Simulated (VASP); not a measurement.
# BiPt (P6_3/mmc) in VASP: a series of runs, part 2 of 2

VASP 6.6.1. Earlier steps stand in the parts before.

## Step 3: Single point, PBEsol

This run uses another cell than the first one, of 22.13 Å³/atom.

File INCAR:

```
  ALGO = Fast
  EDIFF = 1E-7
  ENCUT = 520
  GGA = PS
  ISIF = 2
  ISMEAR = 0
  LASPH = True
  LCHARG = True
  LELF = True
  LREAL = False
  LVHAR = True
  LWAVE = False
  NBANDS = 33
  NELM = 100
  PREC = Accurate
  SIGMA = 0.1
```

File KPOINTS:

```
k-points
0
Gamma
  12 12 8
```

File POSCAR:

```
BiPt
1.0
    4.3150001657      0.0000000000      0.0000000000
   -2.1575000829      3.7368997608      0.0000000000
    0.0000000000      0.0000000000      5.4900000000
Bi Pt
2 2
Direct
    0.3333333333      0.6666666667      0.2500000000
    0.6666666667      0.3333333333      0.7500000000
    0.0000000000      0.0000000000      0.0000000000
    0.0000000000      0.0000000000      0.5000000000
```

Potentials or basis: VASP PAW PBE potentials, release 64 (Bi_d, Pt).

Started as:

```console
> cat potpaw_PBE.64/Bi_d/POTCAR potpaw_PBE.64/Pt/POTCAR > POTCAR
> mpirun -np 1 vasp_std > vasp.out
```

OUTCAR:

```text
EDIFF = 1E-7
   ENCUT = 520
   GGA = PS
   ISIF = 2
   ISMEAR = 0
   LASPH = True
   LREAL = False
   NELM = 100
   PREC = Accurate

 ion  position               nearest neighbor table
   1  0.333  0.667  0.250-   3 2.84   4 2.84   3 2.84   4 2.84   3 2.84   4 2.84   2 3.71   2 3.71
                             2 3.71   2 3.71   2 3.71   2 3.71
   2  0.667  0.333  0.750-   3 2.84   4 2.84   3 2.84   4 2.84   3 2.84   4 2.84   1 3.71   1 3.71
                             1 3.71   1 3.71   1 3.71   1 3.71
   3  0.000  0.000  0.000-   4 2.75   4 2.75   1 2.84   2 2.84   1 2.84   2 2.84   2 2.84   1 2.84

   4  0.000  0.000  0.500-   3 2.75   3 2.75   1 2.84   2 2.84   1 2.84   2 2.84   2 2.84   1 2.84

  LATTYP: Found a hexagonal cell.
 ALAT       =     4.3150001657
 C/A-ratio  =     1.2723058608

  Lattice vectors:

 A1 = (   4.3150001657,   0.0000000000,   0.0000000000)
 A2 = (  -2.1575000829,   3.7368997608,   0.0000000000)
 A3 = (   0.0000000000,   0.0000000000,   5.4900000000)

Analysis of symmetry for initial positions (statically):
=====================================================================
 Subroutine PRICEL returns:
 Original cell was already a primitive cell.

 Routine SETGRP: Setting up the symmetry group for a
 hexagonal supercell.

 Subroutine GETGRP returns: Found 24 space group operations
 (whereof 12 operations were pure point group operations)
 out of a pool of 24 trial point group operations.

The static configuration has the point symmetry D_3d.
 The point group associated with its full space group is D_6h.

Analysis of symmetry for dynamics (positions and initial velocities):
=====================================================================
 Subroutine PRICEL returns:
 Original cell was already a primitive cell.

 Routine SETGRP: Setting up the symmetry group for a
 hexagonal supercell.

 Subroutine GETGRP returns: Found 24 space group operations
 (whereof 12 operations were pure point group operations)
 out of a pool of 24 trial point group operations.

The dynamic configuration has the point symmetry D_3d.
 The point group associated with its full space group is D_6h.

 Subroutine INISYM returns: Found 24 space group operations
 (whereof 12 operations are pure point group operations),
 and found     1 'primitive' translations

----------------------------------------------------------------------------------------

                                     Primitive cell

  volume of cell :      88.5247

  direct lattice vectors                    reciprocal lattice vectors
     4.315000166  0.000000000  0.000000000     0.231749701  0.133800752  0.000000000
    -2.157500083  3.736899761  0.000000000     0.000000000  0.267601505  0.000000000
     0.000000000  0.000000000  5.490000000     0.000000000  0.000000000  0.182149362

  length of vectors
     4.315000166  4.315000166  5.490000000     0.267601505  0.267601505  0.182149362

  position of ions in fractional coordinates (direct lattice)
     0.333333333  0.666666667  0.250000000
     0.666666667  0.333333333  0.750000000
     0.000000000  0.000000000  0.000000000
     0.000000000  0.000000000  0.500000000

  ion indices of the primitive-cell ions
   primitive index   ion index
                 1           1
                 2           2
[... 27 lines left out ...]
 Found     95 irreducible k-points:

 Following reciprocal coordinates:
            Coordinates               Weight
  0.000000  0.000000  0.000000      1.000000
  0.083333  0.000000  0.000000      6.000000
  0.166667  0.000000  0.000000      6.000000
  0.250000  0.000000  0.000000      6.000000
  0.333333  0.000000  0.000000      6.000000
  0.416667  0.000000  0.000000      6.000000
[... 16 lines left out ...]
  0.250000  0.000000  0.125000     12.000000
  0.333333  0.000000  0.125000     12.000000
 [... further k-points ...]
   k-points           NKPTS =     95   k-points in BZ     NKDIM =     95   number of bands    NBANDS=     33
   number of dos      NEDOS =    301   number of ions     NIONS =      4
   total plane-waves  NPLWV =  43008
   dimension x,y,z NGX =    32 NGY =   32 NGZ =   42
   dimension x,y,z NGXF=    64 NGYF=   64 NGZF=   84
   ions per type =               2   2
   NGX,Y,Z   is equivalent  to a cutoff of  12.33, 12.33, 12.72 a.u.
   NGXF,Y,Z  is equivalent  to a cutoff of  24.66, 24.66, 25.44 a.u.
 SYSTEM =  unknown system
   PREC   = accura    normal or accurate (medium, high low for compatibility)
   ISTART =      0    job   : 0-new  1-cont  2-samecut
   ICHARG =      2    charge: 1-file 2-atom 10-const
   ISPIN  =      1    spin polarized calculation?
   LNONCOLLINEAR =      F non collinear calculations
   LSORBIT =      F    spin-orbit coupling
   LASPH  =      T    aspherical Exc in radial PAW
   ENCUT  =  520.0 eV  38.22 Ry    6.18 a.u.   8.02  8.02 10.21*2*pi/ulx,y,z
   NELM   =    100;   NELMIN=  2; NELMDL= -5     # of ELM steps
   EDIFF  = 0.1E-06   stopping-criterion for ELM
   LREAL  =      F    real-space projection
   EDIFFG = 0.1E-05   stopping-criterion for IOM
   NSW    =      0    number of steps for IOM
   IBRION =     -1    ionic relax: 0-MD 1-quasi-New 2-CG
   NFREE  =      0    steps in history (QN), initial steepest desc. (CG)
   ISIF   =      2    stress and relaxation
   ISYM   =      2    0-nonsym 1-usesym 2-fastsym
   POTIM  = 0.5000    time-step for ionic-motion
   TEBEG  =    0.0;   TEEND  =   0.0 temperature during run
   PSTRESS=    0.0 pullay stress
   NELECT =      50.0000    total number of electrons
   NUPDOWN=      -1.0000    fix difference up-down
   EMIN   =  10.00;   EMAX   =-10.00  energy-range for DOS
   EFERMI =   0.00;   METHOD = LEGACY
   ISMEAR =     0;   SIGMA  =   0.10  broadening in eV -4-tet -1-fermi 0-gaus
   EFERMI_NEDOS =   21; number of points for ismear=-14 and -15
   IALGO  =     68    algorithm
   IMIX   =      4    mixing-type and parameters
     AMIX     =   0.40;   BMIX     =  1.00
     AMIX_MAG =   1.60;   BMIX_MAG =  1.00
  volume/ion in A,a.u.               =      22.13       149.35
  Fermi-wavevector in a.u.,A,eV,Ry     =   1.353246  2.557263 24.915991  1.831274
  Thomas-Fermi vector in A             =   2.480517
   LORBIT       =      0    0 simple, 1 ext, 2 COOP (PROOUT), +10 PAW based schemes
   GGA     = PS    functional components
   LHFCALC =     F    Hartree Fock is set to
   AEXX    =    0.0000 exact exchange contribution
   IVDW    =     0    specifies the selected vdW correction
   LEPSILON=     F    determine dielectric tensor
   LRPA    =     F    only Hartree local field effects (RPA)
 non-spin polarized calculation
 RMM-DIIS sequential band-by-band and
 Gauss-broadening in eV      SIGMA  =   0.10
  energy-cutoff  :      520.00
  volume of cell :       88.52
 maximum number of plane-waves:      2410
   NGX = 17   NGY = 17   NGZ = 21

 number of electron      49.9999999 magnetization

 Free energy of the ion-electron system (eV)
  ---------------------------------------------------
  ext. energy  EPLUGINS =         0.00000000
  ---------------------------------------------------
  free energy    TOTEN  =       -23.58129606 eV

  energy without entropy =      -23.57314563  energy(sigma->0) =      -23.57722084

 E-fermi :   9.3566     XC(G=0): -11.6328

 val. band max:        9.3501911086   @ k =   0.3333   0.0833   0.5000
 cond. band min:       9.3783827561   @ k =   0.3333   0.2500   0.1250
 fundamental gap:      0.0281916475
 Fermi energy:         9.3566346991

 k-point     1 :       0.0000    0.0000    0.0000
  band No.  band energies     occupation
      1     -13.6069      2.00000
      2     -13.6069      2.00000
      3     -13.5621      2.00000
      4     -13.5621      2.00000
      5     -13.5611      2.00000
      6     -13.5513      2.00000
[... 853 lines left out ...]
     32      15.9866      0.00000
     33      16.8985      0.00000

 [... further k-points ...]

------------------------ aborting loop because EDIFF is reached ----------------------------------------

  FORCE on cell =-STRESS in cart. coord.  units (eV):
  Direction    XX          YY          ZZ          XY          YZ          ZX
  --------------------------------------------------------------------------------------
  -------------------------------------------------------------------------------------
  Total        1.6370306      1.6370306      1.0265028     -0.0000000     -0.0000000     -0.0000000
  in kB       29.6280305     29.6280305     18.5783067     -0.0000000     -0.0000000     -0.0000000
  external PRESSURE =      25.9447892 kB  Pullay stress =       0.0000000 kB

 VOLUME and BASIS-vectors are now :
 -----------------------------------------------------------------------------
  energy-cutoff  :      520.00
  volume of cell :       88.52
      direct lattice vectors                 reciprocal lattice vectors
     4.315000166  0.000000000  0.000000000     0.231749701  0.133800752  0.000000000
    -2.157500083  3.736899761  0.000000000     0.000000000  0.267601505  0.000000000
     0.000000000  0.000000000  5.490000000     0.000000000  0.000000000  0.182149362

 POSITION                                       TOTAL-FORCE (eV/Angst)
 -----------------------------------------------------------------------------------
     -0.00000      2.49127      1.37250        -0.000000      0.000000      0.000000
      2.15750      1.24563      4.11750         0.000000     -0.000000      0.000000
      0.00000      0.00000      0.00000         0.000000      0.000000      0.000000
      0.00000      0.00000      2.74500         0.000000      0.000000      0.000000
 -----------------------------------------------------------------------------------
    total drift:                               -0.000000      0.000000      0.000000

  FREE ENERGIE OF THE ION-ELECTRON SYSTEM (eV)
  ---------------------------------------------------
  free  energy   TOTEN  =       -23.5812960571 eV

  energy  without entropy=      -23.5731456259  energy(sigma->0) =      -23.57722084
```

Wall time 1.9 min (1 thread of Intel Xeon 6975P-C (Granite Rapids), shared host); peak memory 0.37 GiB.

Results:

```yaml
Free_energy: -23.5813 eV
Pressure: 2.6 GPa
Band_gap_on_the_k_mesh: zero (bands 25 and 26 overlap by 4.02 eV)
```

Stress tensor (GPa, compression positive):
```
2.96 0.00 0.00
0.00 2.96 0.00
0.00 0.00 1.86
```

Caveat: the PAW data sets were made with another functional, which shifts forces and pressure a little; spin-orbit coupling is left out, which moves the levels of the heavy elements.

## Step 4: Single point, PBEsol (24.87 Å³/atom)

This run uses another cell than the first one, of 24.87 Å³/atom.

File INCAR:

```
SYSTEM = BiPt
PREC = Accurate ; ENCUT = 520
EDIFF = 1E-7 ; ISMEAR = 0
SIGMA = 0.1 ; LREAL = .FALSE.
LASPH = .TRUE. ; NELM = 80
ALGO = Fast ; ISIF = 2
LWAVE = .FALSE. ; LCHARG = .FALSE.
GGA = PS ; NBANDS = 33
```

File KPOINTS:

```
regular mesh
0
G
  12 12 8
  0 0 0
```

File POSCAR:

```
BiPt
1.0
    4.5221906952      0.0000000000      0.0000000000
   -2.2610953476      3.9163320228      0.0000000000
    0.0000000000      0.0000000000      5.6160436724
Bi Pt
2 2
Direct
    0.3333333333      0.6666666667      0.2500000000
    0.6666666667      0.3333333333      0.7500000000
    0.0000000000      0.0000000000      0.0000000000
    0.0000000000      0.0000000000      0.5000000000
```

Potentials or basis: VASP PAW PBE potentials, release 64 (Bi_d, Pt).

Started as:

```console
> cat potpaw_PBE.64/Bi_d/POTCAR potpaw_PBE.64/Pt/POTCAR > POTCAR
> mpirun -np 1 vasp_std > vasp.out
```

OUTCAR:

```text
SYSTEM = BiPt
   PREC = Accurate
   ENCUT = 520
   EDIFF = 1E-7
   ISMEAR = 0
   LREAL = .FALSE.
   LASPH = .TRUE.
   NELM = 80
   ISIF = 2
   GGA = PS

 ion  position               nearest neighbor table
   1  0.333  0.667  0.250-   3 2.96   4 2.96   3 2.96   4 2.96   3 2.96   4 2.96   2 3.83   2 3.83
                             2 3.83   2 3.83   2 3.83   2 3.83
   2  0.667  0.333  0.750-   3 2.96   4 2.96   3 2.96   4 2.96   3 2.96   4 2.96   1 3.83   1 3.83
                             1 3.83   1 3.83   1 3.83   1 3.83
   3  0.000  0.000  0.000-   4 2.81   4 2.81   1 2.96   2 2.96   1 2.96   2 2.96   2 2.96   1 2.96

   4  0.000  0.000  0.500-   3 2.81   3 2.81   1 2.96   2 2.96   1 2.96   2 2.96   2 2.96   1 2.96

[... 1070 lines left out ...]
  -------------------------------------------------------------------------------------
  Total       -5.7432601     -5.7432601     -5.7611158      0.0000000      0.0000000      0.0000000
  in kB      -92.5145877    -92.5145877    -92.8022139      0.0000000      0.0000000      0.0000000
  external PRESSURE =     -92.6104631 kB  Pullay stress =       0.0000000 kB

 VOLUME and BASIS-vectors are now :
 -----------------------------------------------------------------------------
  energy-cutoff  :      520.00
  volume of cell :       99.46
      direct lattice vectors                 reciprocal lattice vectors
     4.522190695  0.000000000  0.000000000     0.221131763  0.127670483  0.000000000
    -2.261095348  3.916332023  0.000000000     0.000000000  0.255340966  0.000000000
     0.000000000  0.000000000  5.616043672     0.000000000  0.000000000  0.178061293

 POSITION                                       TOTAL-FORCE (eV/Angst)
 -----------------------------------------------------------------------------------
     -0.00000      2.61089      1.40401         0.000000      0.000000      0.000000
      2.26110      1.30544      4.21203        -0.000000     -0.000000     -0.000000
      0.00000      0.00000      0.00000         0.000000      0.000000      0.000000
      0.00000      0.00000      2.80802         0.000000      0.000000      0.000000
 -----------------------------------------------------------------------------------
    total drift:                               -0.000000      0.000000      0.000000

  FREE ENERGIE OF THE ION-ELECTRON SYSTEM (eV)
  ---------------------------------------------------
  free  energy   TOTEN  =       -23.3159562073 eV

  energy  without entropy=      -23.3054907031  energy(sigma->0) =      -23.31072346
```

stdout:

```text
POSCAR found type information on POSCAR BiPt
 POSCAR found :  2 types and       4 ions
 scaLAPACK will be used
 -----------------------------------------------------------------------------
|                                                                             |
|                                                                             |
|     You enforced a specific xc type in the INCAR file but a different       |
|     I HOPE YOU KNOW WHAT YOU ARE DOING!                                     |
|                                                                             |
 -----------------------------------------------------------------------------

 LDA part: xc-table for (Slater+PW92), standard interpolation
 POSCAR, INCAR and KPOINTS ok, starting setup
 FFT: planning ... GRIDC
 FFT: planning ... GRID_SOFT
 FFT: planning ... GRID
 WAVECAR not read
 entering main loop
```

Wall time 2.5 min (1 thread of Intel Xeon 6975P-C (Granite Rapids), shared host); peak memory 0.41 GiB.

What came out:

* Free energy: -23.3160 eV
* Pressure: -9.3 GPa
* Band gap on the k mesh: zero (bands 25 and 26 overlap by 3.48 eV)

Caveat: the cell stands under tension; the PAW data sets were made with another functional, which shifts forces and pressure a little; spin-orbit coupling is left out, which moves the levels of the heavy elements.

## Step 5: The runs side by side

| cell | gap on the mesh (eV) | pressure (GPa) |
| --- | --- | --- |
| a = 4.209, b = 4.209, c = 5.363 Å, angles 90.0, 90.0, 120.0°, 4 atoms | none | 14.6 |
| a = 4.315, b = 4.315, c = 5.490 Å, angles 90.0, 90.0, 120.0°, 4 atoms | none | 2.6 |
| a = 4.522, b = 4.522, c = 5.616 Å, angles 90.0, 90.0, 120.0°, 4 atoms | none | -9.3 |

Alike in all rows: task single point; level PBEsol; potentials or basis VASP PAW PBE potentials, release 64 (Bi_d, Pt); no spin polarisation; k mesh 12 × 12 × 8; cutoff (eV) 520; smearing gaussian 0.1 eV.

Caveats: the PAW data sets were made with another functional, which shifts forces and pressure a little; spin-orbit coupling is left out, which moves the levels of the heavy elements; the cell stands under pressure (at least some runs); the cell stands under tension (at least some runs).

Absolute energies hang on the potentials; compare differences alone.
